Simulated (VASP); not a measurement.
**NiPS3: what each functional gives, and what it costs**

How does the gap of NiPS3 depend on the functional? The levels: LDA, PBEsol, r2SCAN, TB-mBJ, SCAN and HSE06. The start is a computed cell from the Materials Project.

Program: VASP 6.6.1. Level of theory: LDA, spin-polarised from a ferromagnetic start; plane waves and PAW (Ni, P, S), in the first sound run; inputs show where later runs differ. Results are calculated unless marked as measured.

### 1. The starting structure

The structure is monoclinic, space group C2/m (No. 12). Conventional cell: a = 5.820 Å, b = 10.084 Å, c = 6.896 Å, α = 90.00°, β = 106.22°, γ = 90.00°. Nearest to Ni lie 6 S at 2.43 to 2.44 Å. P has 3 S at 2.06 Å and 1 P at 2.18 Å nearest. Nearest to S lie 1 P at 2.06 Å and 2 Ni at 2.43 to 2.44 Å. Nearest to S lie 1 P at 2.06 Å and 2 Ni at 2.44 Å. Farther neighbours and most contacts between anions are not listed.

### 2. Bands with LDA

The mesh alone shows little of the dispersion and can miss band extrema, so KPOINTS_OPT adds a path through the symmetry points after the self-consistent cycle. LDA, the lowest rung, knows the local density alone.

Contents of INCAR:

```
SYSTEM = NiPS3
PREC = Accurate
ENCUT = 400
EDIFF = 1E-06
NELM = 100
ISMEAR = 0
SIGMA = 0.02
LREAL = .FALSE.
ALGO = Normal
GGA = CA
NBANDS = 64
ISPIN = 2
MAGMOM = 1 1 0 0 0 0 0 0 0 0
LASPH = .TRUE.
LMAXMIX = 4
LORBIT = 11
LWAVE = .FALSE.
LCHARG = .FALSE.
KPAR = 2
NCORE = 4
```

Contents of POSCAR:

```
NiPS3
1.0
    2.9097750000     -5.0420210000      0.0000000000
    2.9097750000      5.0420210000      0.0000000000
   -1.9263320000      0.0000000000      6.6214300000
Ni P S
2 2 6
Direct
    0.3331320000      0.6668680000      0.0000000000
    0.6668680000      0.3331320000      0.0000000000
    0.0552140000      0.0552140000      0.1648810000
    0.9447860000      0.9447860000      0.8351190000
    0.0762910000      0.4220480000      0.2292310000
    0.5779520000      0.9237090000      0.7707690000
    0.2695210000      0.2695210000      0.7706540000
    0.7304790000      0.7304790000      0.2293460000
    0.4220480000      0.0762910000      0.2292310000
    0.9237090000      0.5779520000      0.7707690000
```

Contents of KPOINTS:

```
Automatic mesh
0
Gamma
3 3 2
0 0 0
```

Contents of KPOINTS_OPT:

```
Line mode
12
Line-mode
Reciprocal
  0.00000000   0.00000000   0.00000000 GAMMA
 -0.33326251  -0.33326251   0.05512153 Y

 -0.33326251  -0.33326251   0.05512153 Y
 -0.37602631  -0.37602631   0.41792682 F

 -0.37602631  -0.37602631   0.41792682 F
 -0.29049872  -0.29049872   0.69231623 H

 -0.29049872  -0.29049872   0.69231623 H
  0.00000000   0.00000000   0.50000000 Z

  0.00000000   0.00000000   0.50000000 Z
 -0.50000000   0.50000000   0.50000000 I

 -0.50000000   0.50000000   0.50000000 I
 -0.62397369   0.37602631   0.58207318 F1

 -0.70950128   0.29049872   0.30768377 H1
 -0.66673749   0.33326251  -0.05512153 Y1

 -0.66673749   0.33326251  -0.05512153 Y1
 -0.50000000   0.50000000   0.00000000 X

 -0.50000000   0.50000000   0.00000000 X
  0.00000000   0.00000000   0.00000000 GAMMA

  0.00000000   0.00000000   0.00000000 GAMMA
 -0.50000000   0.00000000   0.00000000 N

 -0.50000000   0.00000000   0.50000000 M
  0.00000000   0.00000000   0.00000000 GAMMA
```

Potentials, in the order of the species: Ni, P and S (PBE family, release 64).

Command:

```sh
> mpirun -np 8 vasp_std
```

Output:

```text
[banner, memory and clock lines left out]
running    8 mpi-ranks, on    1 nodes
 distrk:  each k-point on    4 cores,    2 groups
 distr:  one band on    4 cores,    1 groups

 POSCAR found type information on POSCAR NiP S
 POSCAR found :  3 types and      10 ions
|                                                                             |
|               ----> ADVICE to this user running VASP <----                  |
|                                                                             |
|     You enforced a specific xc type in the INCAR file but a different       |
|     [... a line on the potential file left out ...]
|     I HOPE YOU KNOW WHAT YOU ARE DOING!                                     |
|                                                                             |

 LDA part: xc-table for (Slater(with rela. corr.)+CA(PZ))
 , standard interpolation
 POSCAR, INCAR and KPOINTS ok, starting setup
 FFT: planning ... GRIDC
 FFT: planning ... GRID_SOFT
 FFT: planning ... GRID
 WAVECAR not read
 entering main loop
       N       E                     dE             d eps       ncg     rms          rms(c)
DAV:   1     0.416559447315E+03    0.41656E+03   -0.21817E+04  2048   0.798E+02
DAV:   2    -0.513180096992E+01   -0.42169E+03   -0.38054E+03  2160   0.214E+02
DAV:   3    -0.571336166438E+02   -0.52002E+02   -0.49572E+02  2504   0.833E+01
DAV:   4    -0.589258947428E+02   -0.17923E+01   -0.17768E+01  2496   0.167E+01
DAV:   5    -0.589762721419E+02   -0.50377E-01   -0.50334E-01  2664   0.283E+00    0.288E+01
DAV:   6    -0.674397317019E+02   -0.84635E+01   -0.41404E+01  2800   0.728E+01    0.381E+01
DAV:   7    -0.556674172646E+02    0.11772E+02   -0.16825E+01  2664   0.653E+01    0.117E+01
DAV:   8    -0.559954719903E+02   -0.32805E+00   -0.39438E+00  3024   0.229E+01    0.804E+00
DAV:   9    -0.555546520140E+02    0.44082E+00   -0.11602E+00  2920   0.123E+01    0.167E+00
DAV:  10    -0.555637939833E+02   -0.91420E-02   -0.94316E-02  2512   0.120E+00    0.103E+00
DAV:  11    -0.555613372539E+02    0.24567E-02   -0.32436E-03  3176   0.497E-01    0.677E-01
DAV:  12    -0.555601741480E+02    0.11631E-02   -0.17676E-03  3136   0.396E-01    0.198E-01
DAV:  13    -0.555601840402E+02   -0.98922E-05   -0.61304E-04  2800   0.109E-01    0.134E-01
DAV:  14    -0.555601506409E+02    0.33399E-04   -0.22899E-05  3040   0.365E-02    0.953E-02
DAV:  15    -0.555601186445E+02    0.31996E-04   -0.23948E-05  3032   0.589E-02    0.352E-02
DAV:  16    -0.555601172968E+02    0.13478E-05   -0.12583E-05  2976   0.164E-02    0.150E-02
DAV:  17    -0.555601169530E+02    0.34378E-06   -0.68489E-07  1408   0.688E-03
   1 F= -.55560117E+02 E0= -.55560035E+02  d E =-.163742E-03  mag=    -0.0003
 Start KPOINTS_OPT (optional k-point list driver)
k-point batch [1-8\132]
       N       E                     dE             ncg
DAV:   1     0.331363672350E+04   -0.20552E+03     2048
DAV:   2     0.244124246250E+01   -0.33112E+04     2160
DAV:   3    -0.398609893222E+03   -0.40105E+03     2528
DAV:   4    -0.411998198972E+03   -0.13388E+02     2464
DAV:   5    -0.412309636407E+03   -0.31144E+00     2688
DAV:   6    -0.412321486794E+03   -0.11850E-01     2488
DAV:   7    -0.412322192702E+03   -0.70591E-03     3088
DAV:   8    -0.412322201689E+03   -0.89862E-05     2392
DAV:   9    -0.412322202300E+03   -0.61166E-06     1864
[...]
k-point batch [129-132\132]
       N       E                     dE             ncg
DAV:   1     0.457954978990E+04    0.11130E+04     1024
DAV:   2     0.294003979828E+04   -0.16395E+04     1080
DAV:   3     0.274019553825E+04   -0.19984E+03     1232
DAV:   4     0.273364139430E+04   -0.65541E+01     1280
DAV:   5     0.273348563128E+04   -0.15576E+00     1344
DAV:   6     0.273347992172E+04   -0.57096E-02     1296
DAV:   7     0.273347961504E+04   -0.30667E-03     1504
DAV:   8     0.273347961146E+04   -0.35838E-05     1200
DAV:   9     0.273347961120E+04   -0.25751E-06      888
```

The job ended after 81 s (8 MPI ranks of Intel Xeon 6975P-C (Granite Rapids), shared host; peak memory 1.9 GiB).

Lines that name or quote the potential files are left out of all logs, and their timing lines are given in words.

From OUTCAR (step 2):

```text
ion  position               nearest neighbor table
   1  0.333  0.667  0.000-   5 2.43   6 2.43   9 2.44  10 2.44   7 2.44   8 2.44
   2  0.667  0.333  0.000-   9 2.43  10 2.43   5 2.44   6 2.44   7 2.44   8 2.44
   3  0.055  0.055  0.165-   5 2.06   9 2.06   8 2.06   4 2.18
   4  0.945  0.945  0.835-   6 2.06  10 2.06   7 2.06   3 2.18
   5  0.076  0.422  0.229-   3 2.06   1 2.43   2 2.44
   6  0.578  0.924  0.771-   4 2.06   1 2.43   2 2.44
   7  0.270  0.270  0.771-   4 2.06   2 2.44   1 2.44
   8  0.730  0.730  0.229-   3 2.06   2 2.44   1 2.44
   9  0.422  0.076  0.229-   3 2.06   2 2.43   1 2.44
  10  0.924  0.578  0.771-   4 2.06   2 2.43   1 2.44

  LATTYP: Found a base centered monoclinic cell.
 ALAT       =     5.8195500000
 B/A-ratio  =     1.7327872430
 C/A-ratio  =     1.1849623040
 COS(beta)  =    -0.2793426189

 Subroutine GETGRP returns: Found  4 space group operations
 (whereof  4 operations were pure point group operations)

The static configuration has the point symmetry C_2h.

 Found      8 irreducible k-points:

   k-points           NKPTS =      8   k-points in BZ     NKDIM =      8   number of bands    NBANDS=     64

   dimension x,y,z NGX =    40 NGY =   40 NGZ =   48
   dimension x,y,z NGXF=    80 NGYF=   80 NGZF=   96

   ENCUT  =  400.0 eV  29.40 Ry    5.42 a.u.   9.49  9.49 11.25*2*pi/ulx,y,z

   NELECT =      66.0000    total number of electrons

 k-points in reciprocal lattice and weights: Automatic mesh
   0.00000000  0.00000000  0.00000000       0.056
   0.33333333  0.00000000 -0.00000000       0.222
   0.33333333  0.33333333 -0.00000000       0.111
  -0.33333333  0.33333333  0.00000000       0.111
   0.00000000  0.00000000  0.50000000       0.056
   0.33333333  0.00000000  0.50000000       0.222
   0.33333333  0.33333333  0.50000000       0.111
  -0.33333333  0.33333333  0.50000000       0.111

 average (electrostatic) potential at core
       1 -85.9028       2 -85.9028       3 -85.3413       4 -85.3413       5 -87.2261
       6 -87.2261       7 -87.2249       8 -87.2249       9 -87.2261      10 -87.2261

 E-fermi :   4.7779

 spin component 1
 k-point     1 :       0.0000    0.0000    0.0000
  band No.  band energies     occupation
    ...
     29       3.4937      1.00000
     30       3.6917      1.00000
     31       3.7109      1.00000
     32       4.5275      1.00000
     33       4.6331      1.00000
     34       5.1075      0.00000
     35       5.1395      0.00000
     36       6.6564      0.00000
     37       7.1049      0.00000
     38       7.7307      0.00000
    ...

 k-point     2 :       0.3333    0.0000   -0.0000
  band No.  band energies     occupation
    ...
     29       3.5750      1.00000
     30       3.6665      1.00000
     31       3.7082      1.00000
     32       4.4251      1.00000
     33       4.5082      1.00000
     34       4.9192      0.00000
     35       5.0163      0.00000
     36       7.1875      0.00000
     37       7.2095      0.00000
     38       7.7569      0.00000
    ...

 k-point     3 :       0.3333    0.3333   -0.0000
  band No.  band energies     occupation
    ...
     29       3.5686      1.00000
     30       3.6207      1.00000
     31       3.7768      1.00000
     32       4.4478      1.00000
     33       4.7259      0.99988
     34       4.8574      0.00000
     35       5.3415      0.00000
     36       6.2475      0.00000
     37       6.9108      0.00000
     38       7.4680      0.00000
    ...

 k-point     4 :      -0.3333    0.3333    0.0000
  band No.  band energies     occupation
    ...
     29       3.5632      1.00000
     30       3.6682      1.00000
     31       3.6805      1.00000
     32       4.3988      1.00000
     33       4.5187      1.00000
     34       5.0568      0.00000
     35       5.1638      0.00000
     36       7.1234      0.00000
     37       7.2398      0.00000
     38       7.6784      0.00000
    ...

 k-point     5 :       0.0000    0.0000    0.5000
  band No.  band energies     occupation
    ...
     29       3.6309      1.00000
     30       3.6805      1.00000
     31       3.6995      1.00000
     32       4.5278      1.00000
     33       4.6391      1.00000
     34       5.1304      0.00000
     35       5.1568      0.00000
     36       6.8243      0.00000
     37       7.1534      0.00000
     38       7.6749      0.00000
    ...

 k-point     6 :       0.3333    0.0000    0.5000
  band No.  band energies     occupation
    ...
     29       3.5939      1.00000
     30       3.6425      1.00000
     31       3.7940      1.00000
     32       4.3992      1.00000
     33       4.5220      1.00000
     34       4.9358      0.00000
     35       5.1975      0.00000
     36       7.0949      0.00000
     37       7.2694      0.00000
     38       7.6181      0.00000
    ...

  Total       -8.2144782     -7.9828441     -7.3155182      0.0000000      0.0000000      0.0183795
  in kB      -67.7399259    -65.8297769    -60.3267367      0.0000000      0.0000000      0.1515644
  external PRESSURE =     -64.6321465 kB  Pullay stress =       0.0000000 kB

  energy-cutoff  :      400.00
  volume of cell :      194.29
      direct lattice vectors                 reciprocal lattice vectors
     2.909775000 -5.042021000  0.000000000     0.171834592 -0.099166584  0.049990783
     2.909775000  5.042021000  0.000000000     0.171834592  0.099166584  0.049990783
    -1.926332000  0.000000000  6.621430000     0.000000000  0.000000000  0.151024779

 POSITION                                       TOTAL-FORCE (eV/Angst)
 -----------------------------------------------------------------------------------
      2.90977      1.68270      0.00000         0.000000      0.002304      0.000000
      2.90977     -1.68270      0.00000        -0.000000     -0.002304      0.000000
      0.00371      0.00000      1.09175        -0.030421      0.000000      0.336675
      3.88951      0.00000      5.52968         0.030421      0.000000     -0.336675
      1.00848      1.74331      1.51784         0.000267     -0.000912     -0.701257
      2.88474      1.74331      5.10359        -0.000267     -0.000912      0.701257
      0.08396      0.00000      5.10283        -0.041997      0.000000      0.718183
      3.80926      0.00000      1.51860         0.041997      0.000000     -0.718183
      1.00848     -1.74331      1.51784         0.000267      0.000912     -0.701257
      2.88474     -1.74331      5.10359        -0.000267      0.000912      0.701257
 -----------------------------------------------------------------------------------
    total drift:                                0.000000     -0.000000     -0.000000

  FREE ENERGIE OF THE ION-ELECTRON SYSTEM (eV)
  ---------------------------------------------------
  free  energy   TOTEN  =       -55.5601169530 eV

  energy  without entropy=      -55.5599532105  energy(sigma->0) =      -55.56003508

 total charge
# of ion       s       p       d       tot
------------------------------------------
    1        0.364   0.404   8.365   9.132
    2        0.364   0.404   8.365   9.132
    3        0.992   1.428   0.000   2.419
    4        0.992   1.428   0.000   2.419
    5        1.360   2.264   0.000   3.624
    6        1.360   2.264   0.000   3.624
    7        1.359   2.266   0.000   3.625
    8        1.359   2.266   0.000   3.625
    9        1.360   2.264   0.000   3.624
   10        1.360   2.264   0.000   3.624
--------------------------------------------------
tot         10.867  17.252  16.730  44.850

 magnetization (x)
# of ion       s       p       d       tot
------------------------------------------
    1       -0.000  -0.000  -0.000  -0.000
    2       -0.000  -0.000  -0.000  -0.000
    3        0.000   0.000   0.000   0.000
    4        0.000   0.000   0.000   0.000
    5        0.000   0.000   0.000   0.000
    6        0.000   0.000   0.000   0.000
    7        0.000   0.000   0.000   0.000
    8        0.000   0.000   0.000   0.000
    9        0.000   0.000   0.000   0.000
   10        0.000   0.000   0.000   0.000
--------------------------------------------------
tot          0.000   0.000  -0.000  -0.000

[... 6 further parts left out ...]
```

The moments of the start collapse, so the state is non-magnetic; other starts or orders were not tried. The k-mesh is coarse for a metal. The PAW data sets were made with PBE, though LDA sets exist; this is a small mismatch. At this level the cell is under a tension of 6.5 GPa, so at these settings it is away from equilibrium.

This step gave:

* SCF cycles: 17
* electrons: 66
* bands: 64
* irreducible k-points: 8
* symmetry operations: 4
* free energy (TOTEN): -55.5601 eV
* energy at zero smearing: -55.5600 eV
* Fermi energy: 4.778 eV
* pressure: -6.463 GPa
* metallic: yes

Both spin channels agree. Electronic bands along the path, in eV, zero at the Fermi level; # counts the bands kept:

| point | #23 | #24 | #25 | #26 | #27 | #28 | #29 | #30 |
| --- | --- | --- | --- | --- | --- | --- | --- | --- |
| Γ | -1.09 | -1.07 | -0.25 | -0.14 | 0.33 | 0.36 | 1.88 | 2.33 |
| 0.45 of the way | -1.11 | -1.04 | -0.45 | -0.05 | -0.05 | 0.27 | 2.27 | 2.47 |
| Y | -1.15 | -1.00 | -0.39 | -0.09 | 0.08 | 0.56 | 1.46 | 2.12 |
| 0.45 of the way | -1.13 | -1.01 | -0.53 | -0.17 | 0.09 | 0.55 | 1.52 | 2.11 |
| F | -1.17 | -1.02 | -0.53 | -0.12 | 0.03 | 0.53 | 1.66 | 2.13 |
| 0.45 of the way | -1.17 | -1.02 | -0.49 | -0.01 | 0.09 | 0.61 | 1.58 | 2.08 |
| H | -1.15 | -1.02 | -0.46 | 0.08 | 0.26 | 0.54 | 1.65 | 2.14 |
| 0.45 of the way | -1.03 | -0.95 | -0.54 | -0.01 | 0.17 | 0.41 | 2.21 | 2.52 |
| Z | -1.10 | -1.08 | -0.25 | -0.14 | 0.35 | 0.38 | 2.05 | 2.38 |
| 0.45 of the way | -1.09 | -0.92 | -0.30 | -0.13 | -0.05 | 0.31 | 2.33 | 2.63 |
| I | -1.09 | -1.01 | -0.52 | -0.30 | 0.25 | 0.30 | 2.06 | 2.38 |
| 0.45 of the way | -1.12 | -1.02 | -0.52 | -0.25 | 0.19 | 0.35 | 1.97 | 2.31 |
| F1 | -1.17 | -1.02 | -0.53 | -0.12 | 0.03 | 0.53 | 1.66 | 2.13 |
| jump to H1 | -1.15 | -1.02 | -0.46 | 0.08 | 0.26 | 0.54 | 1.65 | 2.14 |
| 0.45 of the way | -1.20 | -1.01 | -0.26 | 0.00 | 0.13 | 0.56 | 1.54 | 2.15 |
| Y1 | -1.15 | -1.00 | -0.39 | -0.09 | 0.08 | 0.56 | 1.46 | 2.12 |
| 0.45 of the way | -1.12 | -1.04 | -0.31 | -0.30 | 0.35 | 0.49 | 1.73 | 2.20 |
| X | -1.11 | -1.08 | -0.49 | -0.21 | 0.42 | 0.46 | 2.08 | 2.27 |
| 0.55 of the way | -1.11 | -1.06 | -0.26 | -0.24 | 0.17 | 0.32 | 2.31 | 2.62 |
| Γ | -1.09 | -1.07 | -0.25 | -0.14 | 0.33 | 0.36 | 1.88 | 2.33 |
| 0.55 of the way | -1.09 | -1.07 | -0.30 | -0.24 | 0.07 | 0.25 | 2.39 | 2.55 |
| N | -1.09 | -1.08 | -0.46 | -0.27 | 0.21 | 0.38 | 2.07 | 2.38 |
| jump to M | -1.10 | -1.05 | -0.49 | -0.31 | 0.37 | 0.46 | 2.07 | 2.27 |
| 0.55 of the way | -1.08 | -1.06 | -0.29 | -0.12 | -0.04 | 0.32 | 2.31 | 2.61 |
| Γ | -1.09 | -1.07 | -0.25 | -0.14 | 0.33 | 0.36 | 1.88 | 2.33 |

Of the projections kept (Ni, P, S), the largest for each band there; the rest of the weight can lie on other orbitals:

| point | #23 | #24 | #25 | #26 | #27 | #28 | #29 | #30 |
| --- | --- | --- | --- | --- | --- | --- | --- | --- |
| Γ | Ni 0.72 | Ni 0.71 | Ni 0.80 | Ni 0.78 | Ni 0.58 | Ni 0.58 | S 0.58 | S 0.68 |
| Y | Ni 0.93 | Ni 0.76 | Ni 0.74 | Ni 0.72 | Ni 0.66 | Ni 0.53 | S 0.62 | S 0.39 |
| F | Ni 0.94 | Ni 0.79 | Ni 0.77 | Ni 0.72 | Ni 0.70 | Ni 0.54 | S 0.63 | S 0.44 |
| H | Ni 0.93 | Ni 0.78 | Ni 0.75 | Ni 0.65 | Ni 0.64 | Ni 0.54 | S 0.63 | S 0.44 |
| Z | Ni 0.73 | Ni 0.73 | Ni 0.80 | Ni 0.77 | Ni 0.58 | Ni 0.57 | S 0.60 | S 0.67 |
| I | Ni 0.85 | Ni 0.87 | Ni 0.79 | Ni 0.70 | Ni 0.65 | Ni 0.60 | S 0.66 | S 0.52 |

The spin moment in the PAW sphere vanishes on all atoms.

Force by atom:

| atom | x (eV/Å) | y (eV/Å) | z (eV/Å) | size |
| --- | --- | --- | --- | --- |
| Ni1 | 0.000 | 0.002 | 0.000 | 0.002 |
| Ni2 | 0.000 | -0.002 | 0.000 | 0.002 |
| P3 | -0.030 | 0.000 | 0.337 | 0.338 |
| P4 | 0.030 | 0.000 | -0.337 | 0.338 |
| S5 | 0.000 | -0.001 | -0.701 | 0.701 |
| S6 | 0.000 | -0.001 | 0.701 | 0.701 |
| S7 | -0.042 | 0.000 | 0.718 | 0.719 |
| S8 | 0.042 | 0.000 | -0.718 | 0.719 |
| S9 | 0.000 | 0.001 | -0.701 | 0.701 |
| S10 | 0.000 | 0.001 | 0.701 | 0.701 |

There is no gap at this level.

(Continued in part 2 of 5.)

[Lines on the potential files, build, host, timing and source positions are cut from VASP's logs without a mark.]

[Logs are printed without paths, hosts, clocks, repeated set-up lines and the standing remarks that a program may print on its own settings, such as how far it seeks lower states.]

[Hosts, paths, dates, database ids (printed as entryN), source tags and the programs' standing remarks are cut or masked in the printed files.]

[A measured line is paired with the nearest computed mode of its activity, which favours agreement.]

[In band tables of VASP the shares of atoms and orbitals are scaled to a sum of 1 inside the atoms' spheres.]
